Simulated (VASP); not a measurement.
# TaO2 (P4_2/mnm) in VASP: a series of runs

Runs on TaO2. Level: PBEsol. Tasks: single point.

Everything below comes from runs of VASP 6.6.1. Logs are shortened: lines on timing, memory, paths and dates and some standing lists are left out, and cuts for length are marked.

## 1. The cell of the first run

Symmetry: P4_2/mnm, No. 136, tetragonal system. Conventional cell: a = 4.555 Å, b = 4.555 Å, c = 2.623 Å, α = 90.00°, β = 90.00°, γ = 90.00°. Ta (site symmetry mmm) has 6 O at 1.85 to 1.90 Å within 2.4 Å. Within 2.4 Å of O (site symmetry m2m) lie 3 Ta at 1.85 to 1.90 Å.

## 2. Single point, PBEsol (strain -0.080 along x and y, -0.080 along z)

The input, INCAR:

```
SYSTEM = TaO2
PREC     = Accurate       ! precision mode
ENCUT    = 520            ! plane-wave cutoff, eV
EDIFF    = 1E-6           ! SCF threshold, eV
ISMEAR   = 0              ! smearing method
SIGMA    = 0.15           ! smearing width, eV
LREAL    = .FALSE.        ! projectors in reciprocal space
LASPH    = .TRUE.         ! aspherical terms in the spheres
NELM     = 60             ! most SCF steps
ALGO     = Normal         ! electronic algorithm
ISIF     = 2              ! what is computed and relaxed
LWAVE    = .FALSE.        ! write WAVECAR
LCHARG   = .FALSE.        ! write CHGCAR
GGA      = PS             ! functional
NBANDS   = 32             ! bands
```

The input, KPOINTS:

```
regular mesh
0
G
  10 10 16
  0 0 0
```

The input, POSCAR:

```
TaO2
1.0
    4.5548691946      0.0000000000      0.0000000000
    0.0000000000      4.5548691946      0.0000000000
    0.0000000000      0.0000000000      2.6227582083
Ta O
2 4
Direct
    0.0000000000      0.0000000000      0.5000000000
    0.5000000000      0.5000000000      0.0000000000
    0.7134360094      0.2865639906      0.5000000000
    0.2865639906      0.7134360094      0.5000000000
    0.2134360094      0.2134360094      0.0000000000
    0.7865639906      0.7865639906      0.0000000000
```

Potentials or basis: VASP PAW PBE potentials, release 64 (Ta_pv, O).

Started as:

```
> cat potpaw_PBE.64/Ta_pv/POTCAR potpaw_PBE.64/O/POTCAR > POTCAR
> mpirun -np 1 vasp_std > vasp.out
```

OUTCAR:

```text
SYSTEM = TaO2
   PREC = Accurate
   ENCUT = 520
   EDIFF = 1E-6
   ISMEAR = 0
   LREAL = .FALSE.
   LASPH = .TRUE.
   NELM = 60
   ISIF = 2
   GGA = PS

 ion  position               nearest neighbor table
   1  0.000  0.000  0.500-   3 1.85   4 1.85   5 1.90   6 1.90   5 1.90   6 1.90   2 3.48   2 3.48
                             2 3.48   2 3.48   2 3.48   2 3.48   2 3.48   2 3.48
   2  0.500  0.500  0.000-   5 1.85   6 1.85   3 1.90   4 1.90   3 1.90   4 1.90   1 3.48   1 3.48
                             1 3.48   1 3.48   1 3.48   1 3.48   1 3.48   1 3.48
   3  0.713  0.287  0.500-   1 1.85   2 1.90   2 1.90
   4  0.287  0.713  0.500-   1 1.85   2 1.90   2 1.90
   5  0.213  0.213  0.000-   2 1.85   1 1.90   1 1.90
   6  0.787  0.787  0.000-   2 1.85   1 1.90   1 1.90

  LATTYP: Found a simple tetragonal cell.
 ALAT       =     4.5548691946
 C/A-ratio  =     0.5758141664

  Lattice vectors:

 A1 = (   4.5548691946,   0.0000000000,   0.0000000000)
 A2 = (   0.0000000000,   4.5548691946,   0.0000000000)
 A3 = (   0.0000000000,   0.0000000000,   2.6227582083)

Analysis of symmetry for initial positions (statically):
=====================================================================
 Subroutine PRICEL returns:
 Original cell was already a primitive cell.

 Routine SETGRP: Setting up the symmetry group for a
 simple tetragonal supercell.

 Subroutine GETGRP returns: Found 16 space group operations
 (whereof  8 operations were pure point group operations)
 out of a pool of 16 trial point group operations.

The static configuration has the point symmetry D_2h.
 The point group associated with its full space group is D_4h.

Analysis of symmetry for dynamics (positions and initial velocities):
=====================================================================
 Subroutine PRICEL returns:
 Original cell was already a primitive cell.

 Routine SETGRP: Setting up the symmetry group for a
 simple tetragonal supercell.

 Subroutine GETGRP returns: Found 16 space group operations
 (whereof  8 operations were pure point group operations)
 out of a pool of 16 trial point group operations.

The dynamic configuration has the point symmetry D_2h.
 The point group associated with its full space group is D_4h.

 Subroutine INISYM returns: Found 16 space group operations
 (whereof  8 operations are pure point group operations),
 and found     1 'primitive' translations

----------------------------------------------------------------------------------------

                                     Primitive cell

  volume of cell :      54.4139

  direct lattice vectors                    reciprocal lattice vectors
     4.554869195  0.000000000  0.000000000     0.219545273  0.000000000  0.000000000
     0.000000000  4.554869195  0.000000000     0.000000000  0.219545273  0.000000000
     0.000000000  0.000000000  2.622758208     0.000000000  0.000000000  0.381277998

  length of vectors
     4.554869195  4.554869195  2.622758208     0.219545273  0.219545273  0.381277998

  position of ions in fractional coordinates (direct lattice)
     0.000000000  0.000000000  0.500000000
     0.500000000  0.500000000  0.000000000
     0.713436009  0.286563991  0.500000000
     0.286563991  0.713436009  0.500000000
     0.213436009  0.213436009  0.000000000
     0.786563991  0.786563991  0.000000000

  ion indices of the primitive-cell ions
   primitive index   ion index
                 1           1
                 2           2
                 3           3
                 4           4
                 5           5
                 6           6

----------------------------------------------------------------------------------------

 KPOINTS: regular mesh

Automatic generation of k-mesh.
 Grid dimensions read from file:
 generate k-points for:   10   10   16

 Generating k-lattice:

  Cartesian coordinates                     Fractional coordinates (reciprocal lattice)
     0.021954527  0.000000000  0.000000000     0.100000000  0.000000000  0.000000000
     0.000000000  0.021954527  0.000000000     0.000000000  0.100000000  0.000000000
     0.000000000  0.000000000  0.023829875     0.000000000  0.000000000  0.062500000

  Length of vectors
     0.021954527  0.021954527  0.023829875

  Shift w.r.t. Gamma in fractional coordinates (k-lattice)
     0.000000000  0.000000000  0.000000000

 Subroutine IBZKPT returns following result:
 ===========================================

 Found    189 irreducible k-points:

 Following reciprocal coordinates:
            Coordinates               Weight
  0.000000  0.000000  0.000000      1.000000
  0.100000  0.000000  0.000000      4.000000
  0.200000  0.000000  0.000000      4.000000
  0.300000  0.000000  0.000000      4.000000
  0.400000  0.000000  0.000000      4.000000
  0.500000  0.000000  0.000000      2.000000
[... 16 lines left out ...]
  0.100000  0.000000  0.062500      8.000000
  0.200000  0.000000  0.062500      8.000000
 [... further k-points ...]
   k-points           NKPTS =    189   k-points in BZ     NKDIM =    189   number of bands    NBANDS=     32
   number of dos      NEDOS =    301   number of ions     NIONS =      6
   total plane-waves  NPLWV =  25920
   dimension x,y,z NGX =    36 NGY =   36 NGZ =   20
   dimension x,y,z NGXF=    72 NGYF=   72 NGZF=   40
   ions per type =               2   4
   NGX,Y,Z   is equivalent  to a cutoff of  13.14, 13.14, 12.68 a.u.
   NGXF,Y,Z  is equivalent  to a cutoff of  26.28, 26.28, 25.35 a.u.
 SYSTEM =  TaO2
   PREC   = accura    normal or accurate (medium, high low for compatibility)
   ISTART =      0    job   : 0-new  1-cont  2-samecut
   ICHARG =      2    charge: 1-file 2-atom 10-const
   ISPIN  =      1    spin polarized calculation?
   LNONCOLLINEAR =      F non collinear calculations
   LSORBIT =      F    spin-orbit coupling
   LASPH  =      T    aspherical Exc in radial PAW
   ENCUT  =  520.0 eV  38.22 Ry    6.18 a.u.   8.47  8.47  4.88*2*pi/ulx,y,z
   NELM   =     60;   NELMIN=  2; NELMDL= -5     # of ELM steps
   EDIFF  = 0.1E-05   stopping-criterion for ELM
   LREAL  =      F    real-space projection
   EDIFFG = 0.1E-04   stopping-criterion for IOM
   NSW    =      0    number of steps for IOM
   IBRION =     -1    ionic relax: 0-MD 1-quasi-New 2-CG
   NFREE  =      0    steps in history (QN), initial steepest desc. (CG)
   ISIF   =      2    stress and relaxation
   ISYM   =      2    0-nonsym 1-usesym 2-fastsym
   POTIM  = 0.5000    time-step for ionic-motion
   TEBEG  =    0.0;   TEEND  =   0.0 temperature during run
   PSTRESS=    0.0 pullay stress
   NELECT =      46.0000    total number of electrons
   NUPDOWN=      -1.0000    fix difference up-down
   EMIN   =  10.00;   EMAX   =-10.00  energy-range for DOS
   EFERMI =   0.00;   METHOD = LEGACY
   ISMEAR =     0;   SIGMA  =   0.15  broadening in eV -4-tet -1-fermi 0-gaus
   EFERMI_NEDOS =   21; number of points for ismear=-14 and -15
   IALGO  =     38    algorithm
   IMIX   =      4    mixing-type and parameters
     AMIX     =   0.40;   BMIX     =  1.00
     AMIX_MAG =   1.60;   BMIX_MAG =  1.00
  volume/ion in A,a.u.               =       9.07        61.20
  Fermi-wavevector in a.u.,A,eV,Ry     =   1.547952  2.925205 32.601662  2.396155
  Thomas-Fermi vector in A             =   2.652972
   LORBIT       =      0    0 simple, 1 ext, 2 COOP (PROOUT), +10 PAW based schemes
   GGA     = PS    functional components
   LHFCALC =     F    Hartree Fock is set to
   AEXX    =    0.0000 exact exchange contribution
   IVDW    =     0    specifies the selected vdW correction
   LEPSILON=     F    determine dielectric tensor
   LRPA    =     F    only Hartree local field effects (RPA)
 non-spin polarized calculation
 Gauss-broadening in eV      SIGMA  =   0.15
  energy-cutoff  :      520.00
  volume of cell :       54.41
 maximum number of plane-waves:      1484
 NGX is ok and might be reduce to    36
   NGX = 17   NGY = 17   NGZ =  9

 number of electron      45.9999994 magnetization

 Free energy of the ion-electron system (eV)
  ---------------------------------------------------
  ext. energy  EPLUGINS =         0.00000000
  ---------------------------------------------------
  free energy    TOTEN  =       -56.98088795 eV

  energy without entropy =      -56.96142940  energy(sigma->0) =      -56.97115868

 E-fermi :   8.5276     XC(G=0): -13.1031

 val. band max:        8.5035342579   @ k =   0.4000   0.0000   0.3750
 cond. band min:       8.5327737182   @ k =   0.2000   0.2000   0.3750
 fundamental gap:      0.0292394603
 Fermi energy:         8.5276277534

 k-point     1 :       0.0000    0.0000    0.0000
  band No.  band energies     occupation
      1     -28.1366      2.00000
      2     -28.1366      2.00000
      3     -27.5212      2.00000
      4     -27.5212      2.00000
      5     -26.6388      2.00000
      6     -26.5421      2.00000
[... 24 lines left out ...]
     31      16.9703      0.00000
     32      16.9703      0.00000

 k-point     2 :       0.1000    0.0000    0.0000
  band No.  band energies     occupation
      1     -28.1250      2.00000
      2     -28.1238      2.00000
      3     -27.5377      2.00000
      4     -27.5361      2.00000
      5     -26.6365      2.00000
      6     -26.5445      2.00000
[... 24 lines left out ...]
     31      17.0265      0.00000
     32      17.1035      0.00000

 k-point     3 :       0.2000    0.0000    0.0000
  band No.  band energies     occupation
      1     -28.0910      2.00000
      2     -28.0866      2.00000
      3     -27.5842      2.00000
      4     -27.5789      2.00000
      5     -26.6296      2.00000
      6     -26.5513      2.00000
[... 24 lines left out ...]
     31      17.0230      0.00000
     32      17.0726      0.00000

 k-point     4 :       0.3000    0.0000    0.0000
  band No.  band energies     occupation
      1     -28.0381      2.00000
      2     -28.0299      2.00000
      3     -27.6521      2.00000
      4     -27.6428      2.00000
      5     -26.6189      2.00000
      6     -26.5620      2.00000
[... 24 lines left out ...]
     31      16.6155      0.00000
     32      16.6876      0.00000

 k-point     5 :       0.4000    0.0000    0.0000
  band No.  band energies     occupation
      1     -27.9750      2.00000
      2     -27.9657      2.00000
      3     -27.7251      2.00000
      4     -27.7149      2.00000
      5     -26.6054      2.00000
      6     -26.5755      2.00000
[... 584 lines left out ...]
     31      16.4670      0.00000
     32      16.4670      0.00000

 k-point    22 :       0.0000    0.0000    0.0625
  band No.  band energies     occupation
      1     -28.1192      2.00000
      2     -28.1192      2.00000
      3     -27.5096      2.00000
      4     -27.5096      2.00000
      5     -26.7377      2.00000
      6     -26.6461      2.00000
[... 24 lines left out ...]
     31      17.2116      0.00000
     32      17.2116      0.00000

 k-point    23 :       0.1000    0.0000    0.0625
  band No.  band energies     occupation
      1     -28.1079      2.00000
      2     -28.1067      2.00000
      3     -27.5259      2.00000
      4     -27.5242      2.00000
      5     -26.7352      2.00000
      6     -26.6480      2.00000
[... 24 lines left out ...]
     31      17.1463      0.00000
     32      17.1742      0.00000

 k-point    24 :       0.2000    0.0000    0.0625
  band No.  band energies     occupation
      1     -28.0752      2.00000
      2     -28.0705      2.00000
      3     -27.5717      2.00000
      4     -27.5659      2.00000
      5     -26.7281      2.00000
      6     -26.6536      2.00000
[... 24 lines left out ...]
     31      16.8542      0.00000
     32      16.9454      0.00000

 [... further k-points ...]
[... 5 lines left out ...]
  --------------------------------------------------------------------------------------
  -------------------------------------------------------------------------------------
  Total       41.1289216     41.1289216     42.0525360      0.0000000      0.0000000      0.0000000
  in kB     1211.0102824   1211.0102824   1238.2054161      0.0000000      0.0000000      0.0000000
  external PRESSURE =    1220.0753270 kB  Pullay stress =       0.0000000 kB

 VOLUME and BASIS-vectors are now :
 -----------------------------------------------------------------------------
  energy-cutoff  :      520.00
  volume of cell :       54.41
      direct lattice vectors                 reciprocal lattice vectors
     4.554869195  0.000000000  0.000000000     0.219545273  0.000000000  0.000000000
     0.000000000  4.554869195  0.000000000     0.000000000  0.219545273  0.000000000
     0.000000000  0.000000000  2.622758208     0.000000000  0.000000000  0.381277998

 POSITION                                       TOTAL-FORCE (eV/Angst)
 -----------------------------------------------------------------------------------
      0.00000      0.00000      1.31138         0.000000      0.000000      0.000000
      2.27743      2.27743      0.00000         0.000000      0.000000      0.000000
      3.24961      1.30526      1.31138         0.722157     -0.722157      0.000000
      1.30526      3.24961      1.31138        -0.722157      0.722157      0.000000
      0.97217      0.97217      0.00000         0.722157      0.722157     -0.000000
      3.58270      3.58270      0.00000        -0.722157     -0.722157      0.000000
 -----------------------------------------------------------------------------------
    total drift:                                0.000000     -0.000000     -0.000000

  FREE ENERGIE OF THE ION-ELECTRON SYSTEM (eV)
  ---------------------------------------------------
  free  energy   TOTEN  =       -56.9808879543 eV

  energy  without entropy=      -56.9614293963  energy(sigma->0) =      -56.97115868
```

Run time: 1.8 min. Hardware: 1 thread of Intel Xeon 6975P-C (Granite Rapids), shared host; peak memory 0.35 GiB.

What came out:

| Quantity | Value |
| --- | --- |
| Free energy | -56.9809 eV |
| Pressure | 122.0 GPa |
| Largest force | 1.021 eV/Å |
| Band gap on the k mesh | zero (band 23 reaches 10.18 eV, above the bottom of band 24 at 6.45 eV) |

Forces on the atoms (eV/Å):
```
Ta   0.000  0.000  0.000
Ta   0.000  0.000  0.000
O    0.722 -0.722  0.000
O   -0.722  0.722  0.000
O    0.722  0.722  0.000
O   -0.722 -0.722  0.000
```

Caveat: the cell differs from its parent crystal (strain -0.080 along x and y, -0.080 along z); the PAW data sets were made with another functional, which shifts forces and pressure a little; spin-orbit coupling is left out, which moves the levels of the heavy elements.

(Part 1 of 2 ends here.)
